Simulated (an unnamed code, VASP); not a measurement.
# Li8Ag5 (I-43m): VASP beside the unnamed code, part 2 of 3

Aim: how closely do two programs agree when they are given the same cell, functional and k mesh? Of the first pair: The structure shown is the start of the unnamed-code relaxation below; VASP solves that cell, so the two are compared at the walk's first step.

VASP 6.6.1 and the unnamed code.

So far: Set-up; the unnamed code: relaxation, LDA.

## 3. VASP: single point, LDA, start cell, pair 1

Level of this step: LDA; plane waves and PAW (Li_sv, Ag) (VASP).

The same cell, functional (in two slightly different forms), mesh and smearing now go to VASP, with its own data sets.

Lines of VASP's logs that name or quote its potential files are left out.

INCAR reads:

```
SYSTEM = Li8Ag5
PREC = Accurate
ENCUT = 650
EDIFF = 1E-06
NELM = 120
ISMEAR = -1
SIGMA = 0.05
LREAL = .FALSE.
ALGO = Normal
GGA = CA
NBANDS = 100
LASPH = .TRUE.
LORBIT = 11
LWAVE = .FALSE.
LCHARG = .FALSE.
ISIF = 2
GGA_COMPAT = .FALSE.
KPAR = 4
```

POSCAR reads:

```
Li8Ag5
1.0
   -4.7363390000      4.7363390000      4.7363390000
    4.7363390000     -4.7363390000      4.7363390000
    4.7363390000      4.7363390000     -4.7363390000
Li Ag
16 10
Direct
    0.3712920465      0.6529089240      0.6529089240
    0.6287081647      0.2816169831      0.2816169831
    0.0000000000      0.3470910760      0.7183831225
    0.6529089240      0.6529089240      0.3712920465
    0.0000000000      0.7183831225      0.3470910760
    0.2816169831      0.2816169831      0.6287081647
    0.3470910760      0.7183831225      0.0000000000
    0.7183831225      0.3470910760      0.0000000000
    0.6529089240      0.3712920465      0.6529089240
    0.7183831225      0.0000000000      0.3470910760
    0.3470910760      0.0000000000      0.7183831225
    0.2816169831      0.6287081647      0.2816169831
    0.7713341465      0.7713341465      0.7713341465
    0.2286658535      0.0000000000      0.0000000000
    0.0000000000      0.2286658535      0.0000000000
    0.0000000000      0.0000000000      0.2286658535
    0.3437802911      0.3437802911      0.3437802911
    0.6562197089      0.0000000000      0.0000000000
    0.0000000000      0.6562197089      0.0000000000
    0.0000000000      0.0000000000      0.6562197089
    0.6458609698      0.6458609698      0.0000000000
    0.3541390302      0.3541390302      0.0000000000
    0.6458609698      0.0000000000      0.6458609698
    0.3541390302      0.0000000000      0.3541390302
    0.0000000000      0.6458609698      0.6458609698
    0.0000000000      0.3541390302      0.3541390302
```

KPOINTS reads:

```
Automatic mesh
0
Gamma
6 6 6
0 0 0
```

Potentials, in the order of the species: Li_sv and Ag (LDA family, release 64).

Command:

```console
$ mpirun -np 4 vasp_std
```

Numbers of over 12 decimals in the logs are rounded to 6 here.

Output:

```text
[banner, memory and clock lines left out]
running    4 mpi-ranks, on    1 nodes
 distrk:  each k-point on    1 cores,    4 groups
 distr:  one band on    1 cores,    1 groups

 POSCAR found type information on POSCAR LiAg
 POSCAR found :  2 types and      26 ions
|                                                                             |
|               ----> ADVICE to this user running VASP <----                  |
|                                                                             |
|     You have a (more or less) 'large supercell' and for larger cells it     |
|     might be more efficient to use real-space projection operators.         |
|     Therefore, try LREAL= Auto in the INCAR file.                           |
|     Mind: For very accurate calculation, you might also keep the            |
|     reciprocal projection scheme (i.e. LREAL=.FALSE.).                      |
|                                                                             |

 LDA part: xc-table for (Slater(with rela. corr.)+CA(PZ))
 , standard interpolation
 POSCAR, INCAR and KPOINTS ok, starting setup
 FFT: planning ... GRIDC
 FFT: planning ... GRID_SOFT
 FFT: planning ... GRID
 WAVECAR not read
 entering main loop
       N       E                     dE             d eps       ncg     rms          rms(c)
DAV:   1     0.134189920359E+04    0.13419E+04   -0.78526E+04  3200   0.191E+03
DAV:   2     0.591863825053E+02   -0.12827E+04   -0.12174E+04  3200   0.465E+02
DAV:   3    -0.540277175108E+02   -0.11321E+03   -0.10893E+03  4124   0.110E+02
DAV:   4    -0.788221625400E+02   -0.24794E+02   -0.24298E+02  5936   0.417E+01
DAV:   5    -0.824837318141E+02   -0.36616E+01   -0.36599E+01  4136   0.119E+01    0.169E+01
DAV:   6    -0.757525843715E+02    0.67311E+01   -0.41832E+01  3660   0.278E+01    0.918E+00
DAV:   7    -0.756635604097E+02    0.89024E-01   -0.33944E+00  4504   0.630E+00    0.380E+00
DAV:   8    -0.755621808346E+02    0.10138E+00   -0.26163E-01  3912   0.194E+00    0.909E-01
DAV:   9    -0.755459793521E+02    0.16201E-01   -0.68660E-02  4676   0.852E-01    0.231E-01
DAV:  10    -0.755457972634E+02    0.18209E-03   -0.29171E-03  4840   0.175E-01    0.119E-01
DAV:  11    -0.755456926718E+02    0.10459E-03   -0.14806E-04  4016   0.505E-02    0.304E-02
DAV:  12    -0.755456996340E+02   -0.69622E-05   -0.98921E-05  5408   0.283E-02    0.923E-03
DAV:  13    -0.755456999179E+02   -0.28395E-06   -0.14902E-05  4416   0.107E-02    0.721E-03
DAV:  14    -0.755456996595E+02    0.25849E-06   -0.56389E-07  2048   0.269E-03
   1 F= -.75545700E+02 E0= -.75515799E+02  d E =-.598008E-01
```

From OUTCAR (step 3):

```text
ion  position               nearest neighbor table
   1  0.371  0.653  0.653-  26 2.71  18 2.72  17 2.80  25 3.01  21 3.02  23 3.02
   2  0.629  0.282  0.282-  26 2.71  17 2.72  18 2.80  25 3.01  22 3.02  24 3.02
   3  0.000  0.347  0.718-  25 2.71  20 2.72  19 2.80  26 3.01  22 3.02  23 3.02
   4  0.653  0.653  0.371-  22 2.71  20 2.72  17 2.80  21 3.01  23 3.02  25 3.02
   5  0.000  0.718  0.347-  25 2.71  19 2.72  20 2.80  26 3.01  21 3.02  24 3.02
   6  0.282  0.282  0.629-  22 2.71  17 2.72  20 2.80  21 3.01  24 3.02  26 3.02
   7  0.347  0.718  0.000-  21 2.71  19 2.72  18 2.80  22 3.01  24 3.02  25 3.02
   8  0.718  0.347  0.000-  21 2.71  18 2.72  19 2.80  22 3.01  23 3.02  26 3.02
   9  0.653  0.371  0.653-  24 2.71  19 2.72  17 2.80  23 3.01  21 3.02  25 3.02
  10  0.718  0.000  0.347-  23 2.71  18 2.72  20 2.80  24 3.01  21 3.02  26 3.02
  11  0.347  0.000  0.718-  23 2.71  20 2.72  18 2.80  24 3.01  22 3.02  25 3.02
  12  0.282  0.629  0.282-  24 2.71  17 2.72  19 2.80  23 3.01  22 3.02  26 3.02
  13  0.771  0.771  0.771-  21 2.74  23 2.74  25 2.74  18 2.82  19 2.82  20 2.82
  14  0.229  0.000  0.000-  22 2.74  24 2.74  25 2.74  17 2.82  19 2.82  20 2.82
  15  0.000  0.229  0.000-  22 2.74  23 2.74  26 2.74  17 2.82  18 2.82  20 2.82
  16  0.000  0.000  0.229-  21 2.74  24 2.74  26 2.74  17 2.82  18 2.82  19 2.82
  17  0.344  0.344  0.344-   2 2.72   6 2.72  12 2.72   9 2.80   1 2.80   4 2.80  14 2.82  15 2.82
                            16 2.82  22 2.88  24 2.88  26 2.88
  18  0.656  0.000  0.000-   1 2.72   8 2.72  10 2.72   2 2.80  11 2.80   7 2.80  13 2.82  15 2.82
                            16 2.82  21 2.88  23 2.88  26 2.88
  19  0.000  0.656  0.000-   9 2.72   7 2.72   5 2.72  12 2.80   3 2.80   8 2.80  13 2.82  14 2.82
                            16 2.82  21 2.88  24 2.88  25 2.88
  20  0.000  0.000  0.656-   3 2.72   4 2.72  11 2.72   6 2.80  10 2.80   5 2.80  13 2.82  14 2.82
                            15 2.82  22 2.88  23 2.88  25 2.88
  21  0.646  0.646  0.000-   7 2.71   8 2.71  13 2.74  16 2.74  22 2.76  19 2.88  18 2.88   6 3.01
                             4 3.01   1 3.02   9 3.02  10 3.02   5 3.02
  22  0.354  0.354  0.000-   6 2.71   4 2.71  14 2.74  15 2.74  21 2.76  20 2.88  17 2.88   8 3.01
                             7 3.01  11 3.02   3 3.02  12 3.02   2 3.02
  23  0.646  0.000  0.646-  10 2.71  11 2.71  13 2.74  15 2.74  24 2.76  20 2.88  18 2.88  12 3.01
                             9 3.01   3 3.02   4 3.02   8 3.02   1 3.02
  24  0.354  0.000  0.354-  12 2.71   9 2.71  14 2.74  16 2.74  23 2.76  19 2.88  17 2.88  10 3.01
                            11 3.01   7 3.02   5 3.02   2 3.02   6 3.02
  25  0.000  0.646  0.646-   3 2.71   5 2.71  13 2.74  14 2.74  26 2.76  20 2.88  19 2.88   2 3.01
                             1 3.01   7 3.02   9 3.02  11 3.02   4 3.02
  26  0.000  0.354  0.354-   2 2.71   1 2.71  15 2.74  16 2.74  25 2.76  18 2.88  17 2.88   5 3.01
                             3 3.01  10 3.02   8 3.02  12 3.02   6 3.02

  LATTYP: Found a body centered cubic cell.
 ALAT       =     9.4726780000

 Subroutine GETGRP returns: Found 24 space group operations
 (whereof 24 operations were pure point group operations)

The static configuration has the point symmetry T_d .

 Found     16 irreducible k-points:

   k-points           NKPTS =     16   k-points in BZ     NKDIM =     16   number of bands    NBANDS=    100

   dimension x,y,z NGX =    70 NGY =   70 NGZ =   70
   dimension x,y,z NGXF=   140 NGYF=  140 NGZF=  140

   ENCUT  =  650.0 eV  47.77 Ry    6.91 a.u.  17.05 17.05 17.05*2*pi/ulx,y,z

   NELECT =     158.0000    total number of electrons

 k-points in reciprocal lattice and weights: Automatic mesh
   0.00000000  0.00000000  0.00000000       0.005
   0.16666667  0.00000000  0.00000000       0.056
   0.33333333  0.00000000  0.00000000       0.056
   0.50000000  0.00000000  0.00000000       0.028
   0.16666667  0.16666667  0.00000000       0.111
   0.33333333  0.16666667  0.00000000       0.222
   0.33333333  0.33333333  0.00000000       0.037
   0.16666667  0.16666667  0.16666667       0.037
   0.33333333  0.16666667  0.16666667       0.056
[...]
0.50000000  0.50000000  0.33333333       0.056
   0.50000000  0.50000000  0.50000000       0.005

 average (electrostatic) potential at core
       1 -63.9720       2 -63.9720       3 -63.9720       4 -63.9720       5 -63.9720
       6 -63.9720       7 -63.9720       8 -63.9720       9 -63.9720      10 -63.9720
      11 -63.9720      12 -63.9720      13 -63.9294      14 -63.9294      15 -63.9294
      16 -63.9294      17 -75.5871      18 -75.5871      19 -75.5871      20 -75.5871
      21 -75.5134      22 -75.5134      23 -75.5134      24 -75.5134      25 -75.5134
      26 -75.5134

 E-fermi :   4.0937

 k-point     1 :       0.0000    0.0000    0.0000
  band No.  band energies     occupation
    ...
     75       2.1867      2.00000
     76       2.1930      2.00000
     77       2.6305      2.00000
     78       2.6305      2.00000
     79       2.6305      2.00000
     80       4.6717      0.00002
     81       5.0007      0.00000
     82       5.0007      0.00000
     83       5.0007      0.00000
     84       5.1259      0.00000
    ...

 k-point     2 :       0.1667    0.0000    0.0000
  band No.  band energies     occupation
    ...
     76       2.7341      2.00000
     77       2.8110      2.00000
     78       2.9827      2.00000
     79       3.1199      2.00000
     80       4.0706      1.22711
     81       4.3240      0.01981
     82       4.9916      0.00000
     83       5.0217      0.00000
     84       5.5822      0.00000
     85       5.6657      0.00000
    ...

 k-point     3 :       0.3333    0.0000    0.0000
  band No.  band energies     occupation
    ...
     77       3.3587      2.00000
     78       3.4756      1.99999
     79       3.6866      1.99942
     80       3.9638      1.86152
     81       3.9659      1.85609
     82       4.8251      0.00000
     83       4.9813      0.00000
     84       5.1826      0.00000
     85       5.3909      0.00000
     86       5.5643      0.00000
    ...

  Total       -8.0547643     -8.0547643     -8.0547643      0.0000000     -0.0000000      0.0000000
  in kB      -30.3651263    -30.3651263    -30.3651263      0.0000000     -0.0000000      0.0000000
  external PRESSURE =     -30.3651263 kB  Pullay stress =       0.0000000 kB

  energy-cutoff  :      650.00
  volume of cell :      425.00
      direct lattice vectors                 reciprocal lattice vectors
    -4.736339000  4.736339000  4.736339000     0.000000000  0.105566768  0.105566768
     4.736339000 -4.736339000  4.736339000     0.105566768  0.000000000  0.105566768
     4.736339000  4.736339000 -4.736339000     0.105566768  0.105566768  0.000000000

 POSITION                                       TOTAL-FORCE (eV/Angst)
 -----------------------------------------------------------------------------------
      4.42623      1.75857      1.75857         0.004816     -0.002561     -0.002561
     -0.31011      2.97778      2.97778         0.004816      0.002561      0.002561
      5.04645      1.75857     -1.75857        -0.004816     -0.002561      0.002561
      1.75857      1.75857      4.42623        -0.002561     -0.002561      0.004816
      5.04645     -1.75857      1.75857        -0.004816      0.002561     -0.002561
      2.97778      2.97778     -0.31011         0.002561      0.002561      0.004816
      1.75857     -1.75857      5.04645        -0.002561      0.002561     -0.004816
     -1.75857      1.75857      5.04645         0.002561     -0.002561     -0.004816
      1.75857      4.42623      1.75857        -0.002561      0.004816     -0.002561
     -1.75857      5.04645      1.75857         0.002561     -0.004816     -0.002561
      1.75857      5.04645     -1.75857        -0.002561     -0.004816      0.002561
      2.97778     -0.31011      2.97778         0.002561      0.004816      0.002561
      3.65330      3.65330      3.65330         0.026237      0.026237      0.026237
     -1.08304      1.08304      1.08304         0.026237     -0.026237     -0.026237
      1.08304     -1.08304      1.08304        -0.026237      0.026237     -0.026237
      1.08304      1.08304     -1.08304        -0.026237     -0.026237      0.026237
      1.62826      1.62826      1.62826        -0.042713     -0.042713     -0.042713
     -3.10808      3.10808      3.10808        -0.042713      0.042713      0.042713
      3.10808     -3.10808      3.10808         0.042713     -0.042713      0.042713
      3.10808      3.10808     -3.10808         0.042713      0.042713     -0.042713
      0.00000      0.00000      6.11803         0.000000     -0.000000      0.011972
      0.00000      0.00000      3.35465         0.000000     -0.000000     -0.011972
      0.00000      6.11803      0.00000         0.000000      0.011972     -0.000000
      0.00000      3.35465      0.00000         0.000000     -0.011972     -0.000000
      6.11803      0.00000      0.00000         0.011972     -0.000000     -0.000000
      3.35465      0.00000      0.00000        -0.011972     -0.000000     -0.000000
 -----------------------------------------------------------------------------------
    total drift:                               -0.000935     -0.000935     -0.000933

  FREE ENERGIE OF THE ION-ELECTRON SYSTEM (eV)
  ---------------------------------------------------
  free  energy   TOTEN  =       -75.5456996595 eV

  energy  without entropy=      -75.4858988237  energy(sigma->0) =      -75.51579924

 total charge
# of ion       s       p       d       tot
------------------------------------------
    1        2.031   0.063   0.000   2.095
    2        2.031   0.063   0.000   2.095
    3        2.031   0.063   0.000   2.095
    4        2.031   0.063   0.000   2.095
    5        2.031   0.063   0.000   2.095
    6        2.031   0.063   0.000   2.095
    7        2.031   0.063   0.000   2.095
    8        2.031   0.063   0.000   2.095
    9        2.031   0.063   0.000   2.095
   10        2.031   0.063   0.000   2.095
   11        2.031   0.063   0.000   2.095
   12        2.031   0.063   0.000   2.095
   13        2.031   0.067   0.000   2.098
   14        2.031   0.067   0.000   2.098
   15        2.031   0.067   0.000   2.098
   16        2.031   0.067   0.000   2.098
   17        0.542   0.266   9.099   9.907
   18        0.542   0.266   9.099   9.907
   19        0.542   0.266   9.099   9.907
   20        0.542   0.266   9.099   9.907
   21        0.527   0.262   9.101   9.890
   22        0.527   0.262   9.101   9.890
   23        0.527   0.262   9.101   9.890
   24        0.527   0.262   9.101   9.890
   25        0.527   0.262   9.101   9.890
   26        0.527   0.262   9.101   9.890
--------------------------------------------------
tot         37.828   3.664  91.002 132.494

[... 3 further parts left out ...]
```

The run ends at a pressure of -3.04 GPa, with forces up to 0.074 eV/Å.

## 4. Differences

Known differences besides the potentials themselves: the two LDA forms differ slightly; the data sets hold 238 valence electrons in the unnamed code (on its default PAW (the set named soft_2) files) and 158 in VASP; the cutoff is 420 eV in the unnamed code and 650 eV in VASP; VASP's log shows a relativistic correction to its local exchange, the unnamed code's none. Total energies have different zeros and are not compared.

Forces on 7 of the 26 atoms, those with the largest forces and the largest differences (eV/Å; atoms numbered as in POSCAR):

```csv
atom,"unnamed code x, y, z","VASP x, y, z"
Li13,"0.027, 0.027, 0.027","0.026, 0.026, 0.026"
Li14,"0.027, -0.027, -0.027","0.026, -0.026, -0.026"
Li15,"-0.027, 0.027, -0.027","-0.026, 0.026, -0.026"
Ag17,"-0.044, -0.044, -0.044","-0.043, -0.043, -0.043"
Ag18,"-0.044, 0.044, 0.044","-0.043, 0.043, 0.043"
Ag19,"0.044, -0.044, 0.044","0.043, -0.043, 0.043"
Ag20,"0.044, 0.044, -0.044","0.043, 0.043, -0.043"
```

The forces differ by 0.9 meV/Å r.m.s., which is 4.3 % of the r.m.s. force of 0.020 eV/Å (both taken over all components).

(Continued in part 3 of 3.)

[Lines on the potential files, build, host, timing and source positions are cut from VASP's logs without a mark.]

[Logs are printed without paths, hosts, clocks, repeated set-up lines and the standing remarks that a program may print on its own settings, such as how far it seeks lower states.]

[Hosts, paths, dates, database ids (printed as entryN), source tags and the programs' standing remarks are cut or masked in the printed files.]

[VASP runs that did not converge can be left out without a line of their own.]
